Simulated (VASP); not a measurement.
# YSi2Ir2: structure and properties in VASP, part 2 of 4

How well does r2SCAN reproduce what experiment finds for YSi2Ir2? The cell is relaxed first, and properties follow on it. The start is a computed cell from the Materials Project.

VASP 6.6.1; r2SCAN; plane waves and PAW (Y_sv, Si, Ir).

Still holding for the runs below: This run has no spin polarisation. Its electron count is odd, so without a moment it is a metal by construction.

So far. Step 2 (Full relaxation (r2SCAN)): It ends with a largest force of 0.008 eV/Å and a pressure of -0.05 GPa. The relaxed cell has a = 4.071, c = 9.920 Å (conventional setting).

## (3) Density, ELF and potential (r2SCAN)

A single point on the relaxed cell gives a clean self-consistent state, with density, ELF and potential written out.

Contents of INCAR:

```
SYSTEM = YSi2Ir2
PREC = Accurate
ENCUT = 400
EDIFF = 1E-06
NELM = 100
ISMEAR = 1
SIGMA = 0.2
LREAL = .FALSE.
ALGO = Normal
METAGGA = R2SCAN
LASPH = .TRUE.
NBANDS = 24
LORBIT = 11
LWAVE = .FALSE.
LCHARG = .TRUE.
ISIF = 2
LELF = .TRUE.
LVHAR = .TRUE.
```

Contents of POSCAR:

```
YSi2Ir2
1.0
   -4.0714736863      0.0000000000      0.0000000000
    0.0000000000      4.0714736863      0.0000000000
    2.0357368432     -2.0357368432     -4.9598065908
Y Si Ir
1 2 2
Direct
    0.0000000000      0.0000000000      0.0000000000
    0.3777502069      0.3777502069      0.7555004138
    0.6222497931      0.6222497931      0.2444995862
    0.7500000000      0.2500000000      0.5000000000
    0.2500000000      0.7500000000      0.5000000000
```

Contents of KPOINTS:

```
Automatic mesh
0
Gamma
7 7 7
0 0 0
```

Potentials, in the order of the species: Y_sv, Si and Ir (PBE family, release 64).

The run is started by

```
> mpirun -np 4 vasp_std
```

The log of the run:

```text
[banner, memory and clock lines left out]
running    4 mpi-ranks, on    1 nodes
 distrk:  each k-point on    4 cores,    1 groups
 distr:  one band on    1 cores,    4 groups

 POSCAR found type information on POSCAR Y SiIr
 POSCAR found :  3 types and       5 ions
 [... a notice as in an earlier step ...]

 LDA part: xc-table for (None), standard interpolation
 POSCAR, INCAR and KPOINTS ok, starting setup
 FFT: planning ... GRIDC
 FFT: planning ... GRID_SOFT
 FFT: planning ... GRID
 WAVECAR not read
 entering main loop
       N       E                     dE             d eps       ncg     rms          rms(c)
DAV:   1     0.111421076286E+03    0.11142E+03   -0.14807E+04  1920   0.123E+03
DAV:   2    -0.139495410823E+03   -0.25092E+03   -0.23999E+03  1936   0.357E+02
DAV:   3    -0.157493429432E+03   -0.17998E+02   -0.17655E+02  2816   0.804E+01
DAV:   4    -0.158292701503E+03   -0.79927E+00   -0.79643E+00  3112   0.174E+01
DAV:   5    -0.158307285142E+03   -0.14584E-01   -0.14578E-01  2696   0.188E+00    0.383E+01
DAV:   6    -0.149006776063E+03    0.93005E+01   -0.13145E+01  3176   0.313E+01    0.167E+01
DAV:   7    -0.148599522936E+03    0.40725E+00   -0.45941E+00  2960   0.163E+01    0.138E+01
DAV:   8    -0.148532000250E+03    0.67523E-01   -0.58323E-01  2944   0.659E+00    0.469E+00
DAV:   9    -0.148508281652E+03    0.23719E-01   -0.33596E-01  2904   0.429E+00    0.927E-01
DAV:  10    -0.148501824421E+03    0.64572E-02   -0.52357E-02  2888   0.203E+00    0.358E-01
DAV:  11    -0.148501981148E+03   -0.15673E-03   -0.13507E-03  2416   0.245E-01    0.149E-01
DAV:  12    -0.148502024629E+03   -0.43481E-04   -0.23176E-04  2536   0.101E-01    0.246E-02
DAV:  13    -0.148502028229E+03   -0.35996E-05   -0.19223E-05  2880   0.262E-02    0.379E-02
DAV:  14    -0.148502029551E+03   -0.13224E-05   -0.36237E-06  2168   0.142E-02    0.579E-03
DAV:  15    -0.148502029864E+03   -0.31245E-06   -0.91255E-07  1632   0.728E-03
   1 F= -.14850203E+03 E0= -.14850031E+03  d E =-.517213E-02
```

Run time: 77 s. Hardware: 4 MPI ranks of AMD EPYC 7R43, shared host; peak memory 0.49 GiB.

Parts of OUTCAR (step 3):

```text
  LATTYP: Found a body centered tetragonal cell.
 ALAT       =     4.0714736863
 C/A-ratio  =     2.4363692230

The static configuration has the point symmetry D_4h.

 Found     40 irreducible k-points:

   ENCUT  =  400.0 eV  29.40 Ry    5.42 a.u.   6.64  6.64  9.35*2*pi/ulx,y,z

   NELECT =      37.0000    total number of electrons

 E-fermi :   8.3352

 k-point     1 :       0.0000    0.0000    0.0000
  band No.  band energies     occupation
    ...
     15       6.1051      2.00000
     16       7.0409      2.00000
     17       7.1026      2.00000
     18       7.1026      2.00000
     19       7.7278      2.00015
     20       9.0615     -0.00000
     21      10.7133     -0.00000
     22      10.7133     -0.00000
     23      11.2276     -0.00000
     24      12.2627     -0.00000

 k-point     2 :       0.1429    0.0000    0.0000
  band No.  band energies     occupation
    ...
     15       6.2560      2.00000
     16       6.7401      2.00000
     17       6.7598      2.00000
     18       6.9461      2.00000
     19       7.7713      2.00049
     20       9.2381     -0.00000
     21       9.8679     -0.00000
     22      10.5101     -0.00000
     23      12.4998      0.00000
     24      12.7439      0.00000

  Total       -0.0297014     -0.0297014     -0.0204738      0.0000000     -0.0000000      0.0000000
  in kB       -0.5787885     -0.5787885     -0.3989712      0.0000000     -0.0000000      0.0000000
  external PRESSURE =      -0.5188494 kB  Pullay stress =       0.0000000 kB

  energy-cutoff  :      400.00
  volume of cell :       82.22
      direct lattice vectors                 reciprocal lattice vectors
    -4.071473686  0.000000000  0.000000000    -0.245611314  0.000000000 -0.100810383
     0.000000000  4.071473686  0.000000000     0.000000000  0.245611314 -0.100810383
     2.035736843 -2.035736843 -4.959806591     0.000000000  0.000000000 -0.201620765

 POSITION                                       TOTAL-FORCE (eV/Angst)
 -----------------------------------------------------------------------------------
      0.00000      0.00000      0.00000        -0.000000      0.000000     -0.000000
      0.00000     -0.00000     -3.74714        -0.000000      0.000000      0.007751
     -2.03574      2.03574     -1.21267         0.000000     -0.000000     -0.007751
     -2.03574     -0.00000     -2.47990        -0.000000      0.000000      0.000000
      0.00000      2.03574     -2.47990        -0.000000      0.000000     -0.000000
 -----------------------------------------------------------------------------------
    total drift:                                0.000000     -0.000000     -0.000000

  FREE ENERGIE OF THE ION-ELECTRON SYSTEM (eV)
  ---------------------------------------------------
  free  energy   TOTEN  =      -148.5020298637 eV

  energy  without entropy=     -148.4968577376  energy(sigma->0) =     -148.50030582

[... 4 parts as in an earlier step ...]

[... 7 further parts left out ...]
```

This step gave:

```yaml
scf_cycles: 15
pressure: -0.05188 GPa
```

Valence electrons inside each PAW sphere by angular momentum. Sphere charges, by row:

| atom | s (e) | p (e) | d (e) | f (e) | tot (e) |
| --- | --- | --- | --- | --- | --- |
| Y1 | 2.156 | 6.36 | 0.932 | 0.047 | 9.495 |
| Si2 | 0.724 | 0.94 | 0 | 0 | 1.664 |
| Si3 | 0.724 | 0.94 | 0 | 0 | 1.664 |
| Ir4 | 0.675 | 0.75 | 7.191 | 0 | 8.616 |
| Ir5 | 0.675 | 0.75 | 7.191 | 0 | 8.616 |

Electrostatic potential energy in the ac plane of the conventional cell at fractional y = 0.000, with atoms of Y and Si and Ir within 0.2 Å of it. With pseudopotentials it is smooth inside the atoms' cores, unlike the true potential.

Values in eV, 24 rows by 14 columns, each cell a mean:
```
-25 -22 -18 -12  -5  -1   2   2   1  -2  -8 -15 -20 -24
-18 -16 -13  -8  -2   1   2   2   2   0  -4 -10 -15 -17
 -9  -7  -5  -2   0   0   0   0   0   0  -1  -3  -6  -8
 -1  -1   0   0  -3  -7 -12 -13 -10  -5  -1   0   0  -1
  2   2   1  -3 -13 -27 -38 -41 -34 -22  -8  -1   1   2
  1   1  -1  -6 -23 -40 -53 -56 -49 -34 -14  -3   0   1
 -9  -7  -5  -7 -20 -37 -49 -52 -45 -30 -13  -5  -5  -8
-53 -38 -16  -7 -10 -19 -28 -30 -25 -15  -8  -9 -24 -46
-77 -73 -40  -9  -3  -3  -5  -6  -4  -3  -5 -19 -56 -77
-77 -68 -35  -8  -1   1   2   2   2   1  -3 -16 -50 -75
-37 -25 -11  -3   1   2   2   2   2   2  -1  -6 -16 -31
 -7  -5  -2   0   2   2   2   2   2   2   1  -1  -3  -6
-13  -9  -4  -1   1   2   2   2   2   2   1  -2  -6 -11
-59 -44 -19  -5   0   2   2   2   2   1  -2  -9 -29 -53
-77 -73 -42  -9  -2   0   0   0   0   0  -4 -19 -57 -77
-76 -65 -32  -8  -5  -8 -12 -13 -10  -6  -5 -15 -47 -72
-29 -20  -9  -7 -14 -27 -38 -41 -34 -22 -10  -7 -13 -25
 -3  -3  -3  -7 -23 -40 -53 -56 -49 -34 -15  -4  -2  -3
  2   1   0  -5 -20 -37 -49 -52 -45 -30 -12  -2   1   2
  1   1   1  -2  -8 -19 -28 -30 -25 -14  -5   0   1   1
 -4  -3  -1   0  -1  -3  -5  -6  -4  -2  -1  -1  -2  -3
-13 -11  -8  -4  -1   1   2   2   1   0  -2  -6  -9 -12
-21 -19 -15 -10  -4   0   2   2   1  -1  -6 -12 -17 -20
-26 -24 -19 -13  -6  -1   1   2   1  -3  -9 -16 -21 -25
```
Columns run along a (4.1 Å; values clipped at the 3rd and 97th percentile), rows up along c (9.9 Å), edges of the conventional cell, whose origin can differ from the input's. Atoms in or near the plane, at fractional coordinates: Y at (0.00, 0.00), Si at (0.00, 0.62), Si at (0.00, 0.38), Ir at (0.50, 0.75), Ir at (0.50, 0.25).

ELF in the ac plane of the conventional cell at fractional y = 0.000, with atoms of Y and Si and Ir within 0.2 Å of it. It is the smooth field of the valence electrons, not physical close to the nuclei.

Ten even steps from '0' (0.02) to '9' (0.87), each cell a mean:
```
77751012102677
76521234321367
21113444442112
00134433343210
11233200133321
23332000013332
45553100024554
24665321246663
02676543457741
13576544457642
87765433345778
99864211234789
99864322235789
56665444456665
02576544457741
13676433456752
45664210135664
34443000014444
22333100023322
11234321233321
00123443443210
43212344431124
77631133211577
67751011102777
```
Columns run along a (4.1 Å), rows up along c (9.9 Å), edges of the conventional cell, whose origin can differ from the input's. Atoms in or near the plane, at fractional coordinates: Y at (0.00, 0.00), Si at (0.00, 0.62), Si at (0.00, 0.38), Ir at (0.50, 0.75), Ir at (0.50, 0.25).

Valence density in the ac plane of the conventional cell at fractional y = 0.000, with atoms of Y and Si and Ir within 0.2 Å of it. It is the smooth field of the valence electrons, not physical close to the nuclei.

Ten even steps from '0' (-0.1 e/Å³) to '9' (4.5 e/Å³), each cell a mean:
```
87410000000258
43100000000123
00000000000000
00000111110000
00001233321000
00012355431100
00112345432110
01111223221110
00111111111100
00000000000000
11000000000011
11000000000001
11000000000011
00000000000000
00010000000100
00111111111110
01112333321110
00012355432100
00012345431000
00001223211000
00000011100000
11000000000011
65210000000135
98410000000269
```
Columns run along a (4.1 Å), rows up along c (9.9 Å), edges of the conventional cell, whose origin can differ from the input's. Atoms in or near the plane, at fractional coordinates: Y at (0.00, 0.00), Si at (0.00, 0.62), Si at (0.00, 0.38), Ir at (0.50, 0.75), Ir at (0.50, 0.25).

In this run the pressure is -0.05 GPa, small enough to go on.

## (4) Band structure (r2SCAN)

The mesh alone shows little of the dispersion and can miss band extrema, so KPOINTS_OPT adds a path through the symmetry points after the self-consistent cycle.

Changes to INCAR since step 3:

```diff
@@ -11,8 +11,6 @@
 LASPH = .TRUE.
-NBANDS = 24
+NBANDS = 33
 LORBIT = 11
 LWAVE = .FALSE.
-LCHARG = .TRUE.
-ISIF = 2
-LELF = .TRUE.
-LVHAR = .TRUE.
+LCHARG = .FALSE.
+KPAR = 4
```

POSCAR is that of step 3.

KPOINTS is that of step 3.

Contents of KPOINTS_OPT:

```
Line mode
16
Line-mode
Reciprocal
  0.00000000   0.00000000   0.00000000 GAMMA
 -0.50000000   0.50000000   0.00000000 X

 -0.50000000   0.50000000   0.00000000 X
 -0.41576670   0.58423330  -0.08423330 Y

 -0.41576670   0.58423330  -0.08423330 Y
  0.00000000   0.58423330  -0.29211665 S

  0.00000000   0.58423330  -0.29211665 S
  0.00000000   0.00000000   0.00000000 GAMMA

  0.00000000   0.00000000   0.00000000 GAMMA
  0.00000000   0.00000000   0.50000000 Z

  0.00000000   0.00000000   0.50000000 Z
  0.00000000   0.41576670   0.29211665 S1

  0.00000000   0.41576670   0.29211665 S1
  0.00000000   0.50000000   0.00000000 N

  0.00000000   0.50000000   0.00000000 N
 -0.50000000   0.50000000   0.25000000 P

 -0.50000000   0.50000000   0.25000000 P
 -0.41576670   0.41576670   0.50000000 Y1

 -0.41576670   0.41576670   0.50000000 Y1
  0.00000000   0.00000000   0.50000000 Z

 -0.50000000   0.50000000   0.00000000 X
 -0.50000000   0.50000000   0.25000000 P
```

The run is started by

```
> mpirun -np 4 vasp_std
```

The log of the run:

```text
[banner, memory and clock lines left out]
running    4 mpi-ranks, on    1 nodes
 distrk:  each k-point on    1 cores,    4 groups
 distr:  one band on    1 cores,    1 groups

 POSCAR found type information on POSCAR Y SiIr
 POSCAR found :  3 types and       5 ions
 [... a notice as in an earlier step ...]

 LDA part: xc-table for (None), standard interpolation
 POSCAR, INCAR and KPOINTS ok, starting setup
 FFT: planning ... GRIDC
 FFT: planning ... GRID_SOFT
 FFT: planning ... GRID
 WAVECAR not read
 entering main loop
       N       E                     dE             d eps       ncg     rms          rms(c)
DAV:   1     0.902677771597E+02    0.90268E+02   -0.14136E+04  2640   0.889E+02
DAV:   2    -0.144986973730E+03   -0.23525E+03   -0.21056E+03  2697   0.259E+02
DAV:   3    -0.157811172636E+03   -0.12824E+02   -0.12458E+02  3678   0.594E+01
DAV:   4    -0.158299876140E+03   -0.48870E+00   -0.48389E+00  3725   0.102E+01
DAV:   5    -0.158307531497E+03   -0.76554E-02   -0.76520E-02  3638   0.120E+00    0.383E+01
DAV:   6    -0.149004960264E+03    0.93026E+01   -0.74648E+00  3951   0.228E+01    0.172E+01
DAV:   7    -0.148605211506E+03    0.39975E+00   -0.25384E+00  3583   0.123E+01    0.131E+01
DAV:   8    -0.148525976797E+03    0.79235E-01   -0.36156E-01  3466   0.507E+00    0.451E+00
DAV:   9    -0.148510049954E+03    0.15927E-01   -0.16361E-01  3675   0.287E+00    0.144E+00
DAV:  10    -0.148501749367E+03    0.83006E-02   -0.34585E-02  3420   0.158E+00    0.289E-01
DAV:  11    -0.148502007698E+03   -0.25833E-03   -0.12655E-03  3248   0.189E-01    0.830E-02
DAV:  12    -0.148502023212E+03   -0.15514E-04   -0.15917E-04  3275   0.749E-02    0.273E-02
DAV:  13    -0.148502029099E+03   -0.58872E-05   -0.15144E-05  3362   0.211E-02    0.315E-02
DAV:  14    -0.148502029640E+03   -0.54024E-06   -0.33874E-06  3146   0.128E-02
   1 F= -.14850203E+03 E0= -.14850031E+03  d E =-.517257E-02
 Start KPOINTS_OPT (optional k-point list driver)
k-point batch [1-40\176]
       N       E                     dE             ncg
DAV:   1     0.757840066716E+04   -0.28095E+05     2640
DAV:   2    -0.195876480075E+04   -0.95372E+04     2716
DAV:   3    -0.242070736299E+04   -0.46194E+03     3730
DAV:   4    -0.243590667010E+04   -0.15199E+02     3776
DAV:   5    -0.243609583068E+04   -0.18916E+00     3659
DAV:   6    -0.243609975933E+04   -0.39286E-02     3759
DAV:   7    -0.243609981062E+04   -0.51286E-04     3625
DAV:   8    -0.243609981135E+04   -0.73482E-06     2631
[...]
k-point batch [161-176\176]
       N       E                     dE             ncg
DAV:   1     0.248321788256E+05   -0.15090E+05     1056
DAV:   2     0.210502023515E+05   -0.37820E+04     1090
DAV:   3     0.208767896915E+05   -0.17341E+03     1424
DAV:   4     0.208702070247E+05   -0.65827E+01     1592
DAV:   5     0.208701544869E+05   -0.52538E-01     1480
DAV:   6     0.208701537718E+05   -0.71508E-03     1568
DAV:   7     0.208701537597E+05   -0.12079E-04     1448
DAV:   8     0.208701537592E+05   -0.53318E-06     1184
```

Run time: 4.1 min. Hardware: 4 MPI ranks; peak memory 0.93 GiB; 13 min of CPU time.

OUTCAR, selected parts (step 4):

```text
The static configuration has the point symmetry D_4h.

 Found     40 irreducible k-points:

   k-points           NKPTS =     40   k-points in BZ     NKDIM =     40   number of bands    NBANDS=     33

   NELECT =      37.0000    total number of electrons

 E-fermi :   8.3352

 k-point     1 :       0.0000    0.0000    0.0000
  band No.  band energies     occupation
    ...
     15       6.1051      2.00000
     16       7.0409      2.00000
     17       7.1026      2.00000
     18       7.1026      2.00000
     19       7.7280      2.00015
     20       9.0615     -0.00000
     21      10.7132     -0.00000
     22      10.7133     -0.00000
     23      11.2280     -0.00000
     24      12.2629     -0.00000
    ...

 k-point     2 :       0.1429    0.0000    0.0000
  band No.  band energies     occupation
    ...
     15       6.2559      2.00000
     16       6.7401      2.00000
     17       6.7597      2.00000
     18       6.9461      2.00000
     19       7.7714      2.00050
     20       9.2381     -0.00000
     21       9.8680     -0.00000
     22      10.5102     -0.00000
     23      12.5000      0.00000
     24      12.7440      0.00000
    ...

  Total       -0.0338645     -0.0338645     -0.0222314      0.0000000     -0.0000000      0.0000000
  in kB       -0.6599146     -0.6599146     -0.4332200      0.0000000     -0.0000000      0.0000000
  external PRESSURE =      -0.5843497 kB  Pullay stress =       0.0000000 kB

 POSITION                                       TOTAL-FORCE (eV/Angst)
 -----------------------------------------------------------------------------------
      0.00000      0.00000      0.00000        -0.000000      0.000000     -0.000000
      0.00000     -0.00000     -3.74714        -0.000000      0.000000      0.007558
     -2.03574      2.03574     -1.21267         0.000000     -0.000000     -0.007558
     -2.03574     -0.00000     -2.47990        -0.000000      0.000000      0.000000
      0.00000      2.03574     -2.47990        -0.000000      0.000000     -0.000000
 -----------------------------------------------------------------------------------
    total drift:                                0.000000     -0.000000     -0.000000

  FREE ENERGIE OF THE ION-ELECTRON SYSTEM (eV)
  ---------------------------------------------------
  free  energy   TOTEN  =      -148.5020296396 eV

  energy  without entropy=     -148.4968570665  energy(sigma->0) =     -148.50030545

[... 8 parts as in an earlier step ...]

[... 5 further parts left out ...]
```

Spin-orbit coupling is off here; with elements this heavy it splits and shifts levels by tenths of an eV or more. The cell is typed on its shortest vectors, so the axes of tensors and the coordinates of k-points follow the printed cell and not the standard setting.

This step gave:

| Property | Result |
| --- | --- |
| SCF cycles | 14 |
| bands | 33 |
| pressure | -0.05843 GPa |

Electronic bands along the path, in eV, zero at the Fermi level; # counts the bands kept:

| point | #11 | #12 | #13 | #14 | #15 | #16 | #17 | #18 |
| --- | --- | --- | --- | --- | --- | --- | --- | --- |
| Γ | -1.29 | -1.23 | -1.23 | -0.61 | 0.73 | 2.38 | 2.38 | 2.89 |
| 0.47 of the way | -2.13 | -2.06 | -1.63 | -1.00 | 0.47 | 1.20 | 3.77 | 4.06 |
| X | -2.14 | -1.97 | -1.90 | -1.67 | 1.03 | 1.26 | 3.73 | 3.94 |
| 0.53 of the way | -2.25 | -1.99 | -1.98 | -1.27 | 1.03 | 1.28 | 3.76 | 3.92 |
| Y | -2.57 | -2.00 | -1.69 | -0.82 | 1.03 | 1.33 | 3.83 | 3.85 |
| 0.53 of the way | -2.88 | -2.30 | -0.94 | 0.34 | 1.14 | 2.10 | 3.22 | 3.48 |
| S | -3.00 | -2.98 | -0.21 | 0.16 | 0.83 | 2.74 | 2.92 | 3.54 |
| 0.53 of the way | -2.28 | -2.24 | -1.35 | -0.80 | 0.67 | 1.42 | 2.39 | 4.83 |
| Γ | -1.29 | -1.23 | -1.23 | -0.61 | 0.73 | 2.38 | 2.38 | 2.89 |
| 0.53 of the way | -1.20 | -0.96 | -0.96 | 0.73 | 0.87 | 2.63 | 3.31 | 3.31 |
| Z | -0.67 | -0.67 | -0.23 | 0.73 | 1.92 | 2.43 | 3.83 | 3.83 |
| 0.47 of the way | -1.78 | -1.43 | 0.59 | 0.63 | 2.24 | 2.44 | 2.74 | 2.91 |
| S1 | -3.00 | -2.98 | -0.21 | 0.16 | 0.83 | 2.74 | 2.92 | 3.54 |
| 0.47 of the way | -3.14 | -2.86 | -0.89 | 0.07 | 1.19 | 2.73 | 2.95 | 3.72 |
| N | -3.29 | -2.53 | -1.53 | -0.02 | 1.91 | 2.31 | 3.19 | 3.81 |
| 0.47 of the way | -2.60 | -2.58 | -1.47 | -0.46 | 1.51 | 1.67 | 2.78 | 3.79 |
| P | -1.95 | -1.95 | -1.95 | -1.93 | 1.17 | 1.17 | 3.30 | 4.39 |
| 0.47 of the way | -2.22 | -2.00 | -1.97 | -1.44 | 1.09 | 1.25 | 3.40 | 4.29 |
| Y1 | -2.57 | -2.00 | -1.69 | -0.82 | 1.03 | 1.33 | 3.83 | 3.85 |
| 0.47 of the way | -2.28 | -2.08 | 0.57 | 1.02 | 1.61 | 2.37 | 2.56 | 2.97 |
| Z | -0.67 | -0.67 | -0.23 | 0.73 | 1.92 | 2.43 | 3.83 | 3.83 |
| jump to X | -2.14 | -1.97 | -1.90 | -1.67 | 1.03 | 1.26 | 3.73 | 3.94 |
| 0.47 of the way | -2.10 | -1.97 | -1.91 | -1.75 | 1.07 | 1.24 | 3.46 | 4.21 |
| P | -1.95 | -1.95 | -1.95 | -1.93 | 1.17 | 1.17 | 3.30 | 4.39 |

Of the projections kept (Y, Si, Ir), the largest for each band there; the rest of the weight can lie on other orbitals:

| point | #11 | #12 | #13 | #14 | #15 | #16 | #17 | #18 |
| --- | --- | --- | --- | --- | --- | --- | --- | --- |
| Γ | Ir 0.97 | Ir 0.63 | Ir 0.63 | Y 0.71 | Ir 1.00 | Ir 0.48 | Ir 0.48 | Y 0.96 |
| X | Ir 0.68 | Ir 0.99 | Ir 1.00 | Ir 0.46 | Ir 0.91 | Ir 0.93 | Si 0.62 | Y 0.99 |
| Y | Ir 0.89 | Ir 0.99 | Ir 0.69 | Ir 0.67 | Ir 0.91 | Ir 0.85 | Si 0.52 | Y 0.94 |
| S | Ir 0.97 | Ir 0.98 | Ir 0.64 | Ir 0.51 | Ir 0.62 | Y 0.60 | Y 0.67 | Y 0.84 |
| Γ | Ir 0.97 | Ir 0.63 | Ir 0.63 | Y 0.71 | Ir 1.00 | Ir 0.48 | Ir 0.48 | Y 0.96 |
| Z | Ir 0.77 | Ir 0.77 | Y 0.41 | Ir 1.00 | Ir 0.64 | Y 1.00 | Y 0.84 | Y 0.84 |

There is no gap at this level.

(Continued in part 3 of 4.)

[Lines on the potential files, build, host, timing and source positions are cut from VASP's logs without a mark.]

[Logs are printed without paths, hosts, clocks, repeated set-up lines and the standing remarks that a program may print on its own settings, such as how far it seeks lower states.]

[Hosts, paths, dates, database ids (printed as entryN), source tags and the programs' standing remarks are cut or masked in the printed files.]

[A measured line is paired with the nearest computed mode of its activity, which favours agreement.]

[In band tables of VASP the shares of atoms and orbitals are scaled to a sum of 1 inside the atoms' spheres.]
